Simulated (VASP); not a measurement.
# ZrPbO3 in VASP: a series of runs, part 2 of 2

VASP 6.6.1. The steps go on from the part before.

## Step 5: Single point, PBEsol (strain -0.015 along x and y, -0.030 along z)

Contents of INCAR:

```
SYSTEM = ZrPbO3
  PREC = Accurate
  ENCUT = 520
  EDIFF = 1E-7
  ISMEAR = 0
  SIGMA = 0.05
  LREAL = .False.
  LASPH = .True.
  NELM = 100
  ALGO = Normal
  ISIF = 2
  LWAVE = .False.
  LCHARG = .False.
  GGA = PS
  NBANDS = 30
```

Contents of KPOINTS:

```
regular mesh
0
Gamma
  8 8 8
  0 0 0
```

Contents of POSCAR:

```
ZrPbO3
1.0
    4.0791678244      0.0000000000      0.0000000000
    0.0000000000      4.0791678244      0.0000000000
    0.0000000000      0.0000000000      4.0170485175
Zr Pb O
1 1 3
Direct
    0.0000000000      0.0000000000      0.0000000000
    0.5000000000      0.5000000000      0.5000000000
    0.5000000000      0.0000000000      0.0000000000
    0.0000000000      0.0000000000      0.5000000000
    0.0000000000      0.5000000000      0.0000000000
```

Potentials or basis: VASP PAW PBE potentials, release 64 (Zr_sv, Pb_d, O).

Started as:

```bash
$ cat potpaw_PBE.64/Zr_sv/POTCAR potpaw_PBE.64/Pb_d/POTCAR potpaw_PBE.64/O/POTCAR > POTCAR
$ mpirun -np 1 vasp_std > vasp.out
```

OUTCAR:

```text
SYSTEM = ZrPbO3
   PREC = Accurate
   ENCUT = 520
   EDIFF = 1E-7
   ISMEAR = 0
   LREAL = .False.
   LASPH = .True.
   NELM = 100
   ISIF = 2
   GGA = PS

 ion  position               nearest neighbor table
   1  0.000  0.000  0.000-   4 2.01   4 2.01   5 2.04   3 2.04   5 2.04   3 2.04   2 3.51   2 3.51
                             2 3.51   2 3.51   2 3.51   2 3.51   2 3.51   2 3.51
   2  0.500  0.500  0.500-   3 2.86   5 2.86   3 2.86   5 2.86   3 2.86   3 2.86   5 2.86   5 2.86
                             4 2.88   4 2.88   4 2.88   4 2.88   1 3.51   1 3.51   1 3.51   1 3.51
   3  0.500  0.000  0.000-   1 2.04   1 2.04   2 2.86   2 2.86   2 2.86   2 2.86
   4  0.000  0.000  0.500-   1 2.01   1 2.01   2 2.88   2 2.88   2 2.88   2 2.88
   5  0.000  0.500  0.000-   1 2.04   1 2.04   2 2.86   2 2.86   2 2.86   2 2.86

  LATTYP: Found a simple tetragonal cell.
 ALAT       =     4.0791678244
 C/A-ratio  =     0.9847715736

  Lattice vectors:

 A1 = (   4.0791678244,   0.0000000000,   0.0000000000)
 A2 = (   0.0000000000,   4.0791678244,   0.0000000000)
 A3 = (   0.0000000000,   0.0000000000,   4.0170485175)

Analysis of symmetry for initial positions (statically):
=====================================================================
 Subroutine PRICEL returns:
 Original cell was already a primitive cell.

 Routine SETGRP: Setting up the symmetry group for a
 simple tetragonal supercell.

 Subroutine GETGRP returns: Found 16 space group operations
 (whereof 16 operations were pure point group operations)
 out of a pool of 16 trial point group operations.

The static configuration has the point symmetry D_4h.

Analysis of symmetry for dynamics (positions and initial velocities):
=====================================================================
 Subroutine PRICEL returns:
 Original cell was already a primitive cell.

 Routine SETGRP: Setting up the symmetry group for a
 simple tetragonal supercell.

 Subroutine GETGRP returns: Found 16 space group operations
[... 129 lines left out ...]
     AMIX_MAG =   1.60;   BMIX_MAG =  1.00
  volume/ion in A,a.u.               =      13.37        90.21
  Fermi-wavevector in a.u.,A,eV,Ry     =   1.424106  2.691170 27.593675  2.028078
  Thomas-Fermi vector in A             =   2.544632
   LORBIT       =      0    0 simple, 1 ext, 2 COOP (PROOUT), +10 PAW based schemes
   GGA     = PS    functional components
   LHFCALC =     F    Hartree Fock is set to
   AEXX    =    0.0000 exact exchange contribution
   IVDW    =     0    specifies the selected vdW correction
   LEPSILON=     F    determine dielectric tensor
   LRPA    =     F    only Hartree local field effects (RPA)
 non-spin polarized calculation
 Gauss-broadening in eV      SIGMA  =   0.05
  energy-cutoff  :      520.00
  volume of cell :       66.84
 maximum number of plane-waves:      1823
   NGX = 15   NGY = 15   NGZ = 15

 number of electron      43.9999985 magnetization

 Free energy of the ion-electron system (eV)
  ---------------------------------------------------
  ext. energy  EPLUGINS =         0.00000000
  ---------------------------------------------------
  free energy    TOTEN  =       -40.92788157 eV

  energy without entropy =      -40.92788157  energy(sigma->0) =      -40.92788157

 E-fermi :   6.4292     XC(G=0): -11.5992

 val. band max:        6.1975531393   @ k =   0.0000   0.0000   0.5000
 cond. band min:       8.4530127057   @ k =   0.0000   0.0000   0.5000
 fundamental gap:      2.2554595663
 Fermi energy:         6.4291751863

 k-point     1 :       0.0000    0.0000    0.0000
  band No.  band energies     occupation
      1     -40.3698      2.00000
      2     -18.7395      2.00000
      3     -18.6997      2.00000
      4     -18.6997      2.00000
      5     -10.9310      2.00000
      6     -10.4792      2.00000
[... 781 lines left out ...]
     29      15.3598      0.00000
     30      17.6226      0.00000

 [... further k-points ...]

------------------------ aborting loop because EDIFF is reached ----------------------------------------

  FORCE on cell =-STRESS in cart. coord.  units (eV):
  Direction    XX          YY          ZZ          XY          YZ          ZX
  --------------------------------------------------------------------------------------
  -------------------------------------------------------------------------------------
  Total        4.3809541      4.3809541      6.4034863      0.0000000     -0.0000000      0.0000000
  in kB      105.0096148    105.0096148    153.4888536      0.0000000     -0.0000000      0.0000000
  external PRESSURE =     121.1693611 kB  Pullay stress =       0.0000000 kB

 VOLUME and BASIS-vectors are now :
 -----------------------------------------------------------------------------
  energy-cutoff  :      520.00
  volume of cell :       66.84
      direct lattice vectors                 reciprocal lattice vectors
     4.079167824  0.000000000  0.000000000     0.245148041  0.000000000  0.000000000
     0.000000000  4.079167824  0.000000000     0.000000000  0.245148041  0.000000000
     0.000000000  0.000000000  4.017048518     0.000000000  0.000000000  0.248938990

 POSITION                                       TOTAL-FORCE (eV/Angst)
 -----------------------------------------------------------------------------------
      0.00000      0.00000      0.00000         0.000000      0.000000      0.000000
      2.03958      2.03958      2.00852         0.000000      0.000000      0.000000
      2.03958      0.00000      0.00000         0.000000      0.000000      0.000000
      0.00000      0.00000      2.00852         0.000000      0.000000      0.000000
      0.00000      2.03958      0.00000         0.000000      0.000000      0.000000
 -----------------------------------------------------------------------------------
    total drift:                                0.000000     -0.000000      0.000000

  FREE ENERGIE OF THE ION-ELECTRON SYSTEM (eV)
  ---------------------------------------------------
  free  energy   TOTEN  =       -40.9278815738 eV

  energy  without entropy=      -40.9278815738  energy(sigma->0) =      -40.92788157
```

Run time: 1.7 min. Hardware: 1 thread of Intel Xeon 6975P-C (Granite Rapids), shared host; peak memory 0.26 GiB.

What came out:

```
Free energy            : -40.9279 eV
Pressure               : 12.1 GPa
Band gap on the k mesh : 2.26 eV, direct
```

Caveat: the cell differs from its parent crystal (strain -0.015 along x and y, -0.030 along z); the PAW data sets were made with another functional, which shifts forces and pressure a little; spin-orbit coupling is left out, which moves the levels of the heavy elements. A k mesh can miss the band edges.

## Step 6: Single point, PBEsol

This run uses another cell than the first one, of 13.37 Å³/atom, 0.861 times its volume.

Contents of INCAR:

```
PREC = Accurate
ENCUT = 520
EDIFF = 1E-6
ISMEAR = 0
SIGMA = 0.05
LREAL = F
LASPH = T
NELM = 80
ALGO = Normal
ISIF = 2
LWAVE = F
LCHARG = F
GGA = PS
NBANDS = 30
```

Contents of KPOINTS:

```
regular mesh
0
Gamma
  8 8 8
```

POSCAR is that of step 5.

Potentials or basis: VASP PAW PBE potentials, release 64 (Zr_sv, Pb_d, O).

Started as:

```bash
$ cat potpaw_PBE.64/Zr_sv/POTCAR potpaw_PBE.64/Pb_d/POTCAR potpaw_PBE.64/O/POTCAR > POTCAR
$ mpirun -np 1 vasp_std > vasp.out
```

Run time: 74 s. Hardware: 1 thread of Intel Xeon 6975P-C (Granite Rapids), shared host; peak memory 0.27 GiB.

The run converged. Its results:

| Item | Value |
| --- | --- |
| Free energy | -40.9279 eV |
| Pressure | 12.1 GPa |
| Band gap on the k mesh | 2.26 eV, direct |

Stress tensor (GPa, compression positive):
```
10.51  0.00  0.00
 0.00 10.51  0.00
 0.00  0.00 15.36
```

Levels at points of the mesh, in eV from the valence-band top:
```tsv
k point	band 18	band 19	band 20	band 21	band 22	band 23	band 24	band 25	band 26	band 27
(0.00, 0.00, 0.00)	-1.35	-1.31	-0.49	-0.49	-0.39	3.64	3.68	3.68	6.73	6.73
(0.50, 0.00, 0.00)	-1.70	-1.59	-0.55	-0.45	-0.06	2.36	3.72	5.19	5.26	6.95
(0.50, 0.50, 0.00)	-2.39	-2.39	-1.56	-0.68	-0.22	4.44	4.50	4.50	6.10	6.10
(0.00, 0.00, 0.50)	-1.77	-1.59	-0.55	-0.55	0.00	2.26	3.69	5.24	5.24	7.01
(0.50, 0.00, 0.50)	-2.55	-2.43	-1.73	-0.81	-0.18	4.29	4.54	4.63	6.08	6.29
(0.50, 0.50, 0.50)	-4.25	-3.74	-0.26	-0.21	-0.21	5.86	5.89	5.89	7.54	7.70
```

Caveat: the PAW data sets were made with another functional, which shifts forces and pressure a little; spin-orbit coupling is left out, which moves the levels of the heavy elements.

## Step 7: Overview

| cell | gap on the mesh (eV) | pressure (GPa) |
| --- | --- | --- |
| a = 4.266 Å, 5 atoms | 2.08 | -12.3 |
| a = 4.017, b = 4.017, c = 4.079 Å, 5 atoms | 2.31 | 15.6 |
| a = 4.017, b = 4.017, c = 4.141 Å, 5 atoms | 2.25 | 12.4 |
| a = 4.079, b = 4.079, c = 4.017 Å, 5 atoms | 2.26 | 12.1 |

Alike in all rows: task single point; level PBEsol; potentials or basis VASP PAW PBE potentials, release 64 (Zr_sv, Pb_d, O); no spin polarisation; k mesh 8 × 8 × 8; cutoff (eV) 520; smearing gaussian 0.05 eV.

Caveats: the PAW data sets were made with another functional, which shifts forces and pressure a little; spin-orbit coupling is left out, which moves the levels of the heavy elements.

Absolute energies hang on the potentials; compare differences alone.
